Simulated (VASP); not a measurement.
# SnAu (P6_3/mmc) in VASP: single point with PBEsol

Aim: the single point of SnAu with PBEsol.

Everything below comes from runs of VASP 6.6.1. Logs are shortened: lines on timing, memory, paths and dates and some standing lists are left out, and cuts for length are marked.

## (1) The cell of the first run

It takes space group P6_3/mmc (No. 194, hexagonal). Conventional cell: a = 4.334 Å, b = 4.334 Å, c = 5.554 Å, α = 90.00°, β = 90.00°, γ = 120.00°. Within 3.8 Å of Sn (site symmetry -6m2) lie 6 Au at 2.86 Å and 6 Sn at 3.74 Å. Within 3.7 Å of Au (site symmetry -3m) lie 2 Au at 2.78 Å and 6 Sn at 2.86 Å.

## (2) Single point, PBEsol

File INCAR:

```
SYSTEM = SnAu
PREC = Accurate
ENCUT = 520
EDIFF = 1E-7
ISMEAR = 0
SIGMA = 0.1
LREAL = .FALSE.
LASPH = .TRUE.
NELM = 60
ALGO = Fast
ISIF = 2
LWAVE = .FALSE.
LCHARG = .FALSE.
GGA = PS
NBANDS = 33
```

File KPOINTS:

```
Automatic mesh
0
G
  12 12 8
  0 0 0
```

File POSCAR:

```
SnAu
1.0
    4.3339165853      0.0000000000      0.0000000000
   -2.1669582927      3.7532818608      0.0000000000
    0.0000000000      0.0000000000      5.5544439259
Sn Au
2 2
Direct
    0.3333333333      0.6666666667      0.2500000000
    0.6666666667      0.3333333333      0.7500000000
    0.0000000000      0.0000000000      0.0000000000
    0.0000000000      0.0000000000      0.5000000000
```

Potentials or basis: VASP PAW PBE potentials, release 64 (Sn_d, Au).

Launch:

```console
cat potpaw_PBE.64/Sn_d/POTCAR potpaw_PBE.64/Au/POTCAR > POTCAR
mpirun -np 1 vasp_std > vasp.out
```

OUTCAR:

```text
SYSTEM = SnAu
   PREC = Accurate
   ENCUT = 520
   EDIFF = 1E-7
   ISMEAR = 0
   LREAL = .FALSE.
   LASPH = .TRUE.
   NELM = 60
   ISIF = 2
   GGA = PS

 ion  position               nearest neighbor table
   1  0.333  0.667  0.250-   3 2.86   4 2.86   3 2.86   4 2.86   3 2.86   4 2.86   2 3.74   2 3.74
                             2 3.74   2 3.74   2 3.74   2 3.74
   2  0.667  0.333  0.750-   3 2.86   4 2.86   3 2.86   4 2.86   3 2.86   4 2.86   1 3.74   1 3.74
                             1 3.74   1 3.74   1 3.74   1 3.74
   3  0.000  0.000  0.000-   4 2.78   4 2.78   1 2.86   2 2.86   2 2.86   1 2.86   2 2.86   1 2.86

   4  0.000  0.000  0.500-   3 2.78   3 2.78   1 2.86   2 2.86   2 2.86   1 2.86   2 2.86   1 2.86

  LATTYP: Found a hexagonal cell.
 ALAT       =     4.3339165853
 C/A-ratio  =     1.2816222501

  Lattice vectors:

 A1 = (   4.3339165853,   0.0000000000,   0.0000000000)
 A2 = (  -2.1669582927,   3.7532818608,   0.0000000000)
 A3 = (   0.0000000000,   0.0000000000,   5.5544439259)

Analysis of symmetry for initial positions (statically):
=====================================================================
 Subroutine PRICEL returns:
 Original cell was already a primitive cell.

 Routine SETGRP: Setting up the symmetry group for a
 hexagonal supercell.

 Subroutine GETGRP returns: Found 24 space group operations
 (whereof 12 operations were pure point group operations)
 out of a pool of 24 trial point group operations.

The static configuration has the point symmetry D_3d.
 The point group associated with its full space group is D_6h.

Analysis of symmetry for dynamics (positions and initial velocities):
=====================================================================
 Subroutine PRICEL returns:
 Original cell was already a primitive cell.

 Routine SETGRP: Setting up the symmetry group for a
 hexagonal supercell.

 Subroutine GETGRP returns: Found 24 space group operations
 (whereof 12 operations were pure point group operations)
 out of a pool of 24 trial point group operations.

The dynamic configuration has the point symmetry D_3d.
 The point group associated with its full space group is D_6h.

 Subroutine INISYM returns: Found 24 space group operations
 (whereof 12 operations are pure point group operations),
 and found     1 'primitive' translations

----------------------------------------------------------------------------------------

                                     Primitive cell

  volume of cell :      90.3509

  direct lattice vectors                    reciprocal lattice vectors
     4.333916585  0.000000000  0.000000000     0.230738174  0.133216747  0.000000000
    -2.166958293  3.753281861  0.000000000     0.000000000  0.266433494  0.000000000
     0.000000000  0.000000000  5.554443926     0.000000000  0.000000000  0.180036024

  length of vectors
     4.333916585  4.333916585  5.554443926     0.266433494  0.266433494  0.180036024

  position of ions in fractional coordinates (direct lattice)
     0.333333333  0.666666667  0.250000000
     0.666666667  0.333333333  0.750000000
     0.000000000  0.000000000  0.000000000
     0.000000000  0.000000000  0.500000000

  ion indices of the primitive-cell ions
   primitive index   ion index
                 1           1
                 2           2
                 3           3
                 4           4

----------------------------------------------------------------------------------------

 KPOINTS: Automatic mesh

Automatic generation of k-mesh.
 Grid dimensions read from file:
 generate k-points for:   12   12    8

 Generating k-lattice:

  Cartesian coordinates                     Fractional coordinates (reciprocal lattice)
     0.019228181  0.011101396  0.000000000     0.083333333 -0.000000000  0.000000000
     0.000000000  0.022202791  0.000000000     0.000000000  0.083333333  0.000000000
     0.000000000  0.000000000  0.022504503     0.000000000  0.000000000  0.125000000

  Length of vectors
     0.022202791  0.022202791  0.022504503

  Shift w.r.t. Gamma in fractional coordinates (k-lattice)
     0.000000000  0.000000000  0.000000000

 Subroutine IBZKPT returns following result:
 ===========================================

 Found     95 irreducible k-points:

 Following reciprocal coordinates:
            Coordinates               Weight
  0.000000  0.000000  0.000000      1.000000
  0.083333 -0.000000  0.000000      6.000000
  0.166667  0.000000  0.000000      6.000000
  0.250000 -0.000000  0.000000      6.000000
  0.333333  0.000000  0.000000      6.000000
  0.416667  0.000000  0.000000      6.000000
[... 16 lines left out ...]
  0.250000 -0.000000  0.125000     12.000000
  0.333333  0.000000  0.125000     12.000000
 [... further k-points ...]
   k-points           NKPTS =     95   k-points in BZ     NKDIM =     95   number of bands    NBANDS=     33
   number of dos      NEDOS =    301   number of ions     NIONS =      4
   total plane-waves  NPLWV =  43008
   dimension x,y,z NGX =    32 NGY =   32 NGZ =   42
   dimension x,y,z NGXF=    64 NGYF=   64 NGZF=   84
   ions per type =               2   2
   NGX,Y,Z   is equivalent  to a cutoff of  12.27, 12.27, 12.57 a.u.
   NGXF,Y,Z  is equivalent  to a cutoff of  24.55, 24.55, 25.14 a.u.
 SYSTEM =  SnAu
   PREC   = accura    normal or accurate (medium, high low for compatibility)
   ISTART =      0    job   : 0-new  1-cont  2-samecut
   ICHARG =      2    charge: 1-file 2-atom 10-const
   ISPIN  =      1    spin polarized calculation?
   LNONCOLLINEAR =      F non collinear calculations
   LSORBIT =      F    spin-orbit coupling
   LASPH  =      T    aspherical Exc in radial PAW
   ENCUT  =  520.0 eV  38.22 Ry    6.18 a.u.   8.06  8.06 10.33*2*pi/ulx,y,z
   NELM   =     60;   NELMIN=  2; NELMDL= -5     # of ELM steps
   EDIFF  = 0.1E-06   stopping-criterion for ELM
   LREAL  =      F    real-space projection
   EDIFFG = 0.1E-05   stopping-criterion for IOM
   NSW    =      0    number of steps for IOM
   IBRION =     -1    ionic relax: 0-MD 1-quasi-New 2-CG
   NFREE  =      0    steps in history (QN), initial steepest desc. (CG)
   ISIF   =      2    stress and relaxation
   ISYM   =      2    0-nonsym 1-usesym 2-fastsym
   POTIM  = 0.5000    time-step for ionic-motion
   TEBEG  =    0.0;   TEEND  =   0.0 temperature during run
   PSTRESS=    0.0 pullay stress
   NELECT =      50.0000    total number of electrons
   NUPDOWN=      -1.0000    fix difference up-down
   EMIN   =  10.00;   EMAX   =-10.00  energy-range for DOS
   EFERMI =   0.00;   METHOD = LEGACY
   ISMEAR =     0;   SIGMA  =   0.10  broadening in eV -4-tet -1-fermi 0-gaus
   EFERMI_NEDOS =   21; number of points for ismear=-14 and -15
   IALGO  =     68    algorithm
   IMIX   =      4    mixing-type and parameters
     AMIX     =   0.40;   BMIX     =  1.00
     AMIX_MAG =   1.60;   BMIX_MAG =  1.00
  volume/ion in A,a.u.               =      22.59       152.43
  Fermi-wavevector in a.u.,A,eV,Ry     =   1.344066  2.539917 24.579122  1.806515
  Thomas-Fermi vector in A             =   2.472090
   LORBIT       =      0    0 simple, 1 ext, 2 COOP (PROOUT), +10 PAW based schemes
   GGA     = PS    functional components
   LHFCALC =     F    Hartree Fock is set to
   AEXX    =    0.0000 exact exchange contribution
   IVDW    =     0    specifies the selected vdW correction
   LEPSILON=     F    determine dielectric tensor
   LRPA    =     F    only Hartree local field effects (RPA)
 non-spin polarized calculation
 RMM-DIIS sequential band-by-band and
 Gauss-broadening in eV      SIGMA  =   0.10
  energy-cutoff  :      520.00
  volume of cell :       90.35
 maximum number of plane-waves:      2456
   NGX = 17   NGY = 17   NGZ = 21

 number of electron      50.0000011 magnetization

 Free energy of the ion-electron system (eV)
  ---------------------------------------------------
  ext. energy  EPLUGINS =         0.00000000
  ---------------------------------------------------
  free energy    TOTEN  =       -17.15907698 eV

  energy without entropy =      -17.15201429  energy(sigma->0) =      -17.15554564

 E-fermi :   8.3371     XC(G=0): -11.2004

 val. band max:        8.3314374575   @ k =   0.0833  -0.0000   0.0000
 cond. band min:       8.3414478571   @ k =   0.1667   0.1667   0.2500
 fundamental gap:      0.0100103996
 Fermi energy:         8.3371265323

 k-point     1 :       0.0000    0.0000    0.0000
  band No.  band energies     occupation
      1     -13.1697      2.00000
      2     -13.1697      2.00000
      3     -13.1494      2.00000
      4     -13.1494      2.00000
      5     -13.1429      2.00000
      6     -13.1429      2.00000
[... 25 lines left out ...]
     32      14.2283      0.00000
     33      15.7569      0.00000

 k-point     2 :       0.0833   -0.0000    0.0000
  band No.  band energies     occupation
      1     -13.1696      2.00000
      2     -13.1682      2.00000
      3     -13.1498      2.00000
      4     -13.1484      2.00000
      5     -13.1445      2.00000
      6     -13.1421      2.00000
[... 25 lines left out ...]
     32      14.4439      0.00000
     33      14.6433      0.00000

 k-point     3 :       0.1667    0.0000    0.0000
  band No.  band energies     occupation
      1     -13.1693      2.00000
      2     -13.1648      2.00000
      3     -13.1519      2.00000
      4     -13.1466      2.00000
      5     -13.1455      2.00000
      6     -13.1399      2.00000
[... 25 lines left out ...]
     32      14.9997      0.00000
     33      15.1187      0.00000

 k-point     4 :       0.2500   -0.0000    0.0000
  band No.  band energies     occupation
      1     -13.1689      2.00000
      2     -13.1619      2.00000
      3     -13.1572      2.00000
      4     -13.1452      2.00000
      5     -13.1415      2.00000
      6     -13.1370      2.00000
[... 673 lines left out ...]
     32      14.7386      0.00000
     33      15.1819      0.00000

 k-point    23 :       0.2500   -0.0000    0.1250
  band No.  band energies     occupation
      1     -13.1677      2.00000
      2     -13.1638      2.00000
      3     -13.1540      2.00000
      4     -13.1463      2.00000
      5     -13.1424      2.00000
      6     -13.1360      2.00000
[... 25 lines left out ...]
     32      14.7450      0.00000
     33      15.4489      0.00000

 k-point    24 :       0.3333    0.0000    0.1250
  band No.  band energies     occupation
      1     -13.1672      2.00000
      2     -13.1654      2.00000
      3     -13.1576      2.00000
      4     -13.1437      2.00000
      5     -13.1385      2.00000
      6     -13.1331      2.00000
[... 25 lines left out ...]
     32      14.6938      0.00000
     33      16.0874      0.00000

 [... further k-points ...]

------------------------ aborting loop because EDIFF is reached ----------------------------------------

  FORCE on cell =-STRESS in cart. coord.  units (eV):
  Direction    XX          YY          ZZ          XY          YZ          ZX
  --------------------------------------------------------------------------------------
  -------------------------------------------------------------------------------------
  Total       -0.0788823     -0.0788823     -0.1037343      0.0000000      0.0000000      0.0000000
  in kB       -1.3988072     -1.3988072     -1.8395033      0.0000000      0.0000000      0.0000000
  external PRESSURE =      -1.5457059 kB  Pullay stress =       0.0000000 kB

 VOLUME and BASIS-vectors are now :
 -----------------------------------------------------------------------------
  energy-cutoff  :      520.00
  volume of cell :       90.35
      direct lattice vectors                 reciprocal lattice vectors
     4.333916585  0.000000000  0.000000000     0.230738174  0.133216747  0.000000000
    -2.166958293  3.753281861  0.000000000     0.000000000  0.266433494  0.000000000
     0.000000000  0.000000000  5.554443926     0.000000000  0.000000000  0.180036024

 POSITION                                       TOTAL-FORCE (eV/Angst)
 -----------------------------------------------------------------------------------
     -0.00000      2.50219      1.38861        -0.000000      0.000000      0.000000
      2.16696      1.25109      4.16583         0.000000     -0.000000     -0.000000
      0.00000      0.00000      0.00000         0.000000     -0.000000      0.000000
      0.00000      0.00000      2.77722        -0.000000     -0.000000      0.000000
 -----------------------------------------------------------------------------------
    total drift:                               -0.000000      0.000000      0.000000

  FREE ENERGIE OF THE ION-ELECTRON SYSTEM (eV)
  ---------------------------------------------------
  free  energy   TOTEN  =       -17.1590769838 eV

  energy  without entropy=      -17.1520142891  energy(sigma->0) =      -17.15554564
```

It took 7.9 min on 1 thread of Intel Xeon 8259CL, shared host; peak memory 0.38 GiB.

What came out:

* Free energy: -17.1591 eV
* Pressure: -0.2 GPa
* Band gap on the k mesh: zero (bands 25 and 26 overlap by 4.82 eV)

Levels at points of the mesh, in eV from the Fermi level:
```tsv
k point	band 22	band 23	band 24	band 25	band 26	band 27	band 28	band 29
(0.00, 0.00, 0.00)	-3.77	-0.91	0.89	0.89	2.87	2.96	3.33	3.33
(0.50, 0.00, 0.00)	-3.76	-2.14	-1.86	-1.82	-1.16	0.75	3.64	4.73
(0.00, 0.00, 0.50)	-4.81	0.06	0.06	2.57	2.57	2.57	2.57	4.66
(0.50, 0.00, 0.50)	-4.43	-3.88	-3.88	0.57	0.57	1.64	1.64	4.74
```

Caveat: the PAW data sets were made with another functional, which shifts forces and pressure a little; spin-orbit coupling is left out, which moves the levels of the heavy elements.
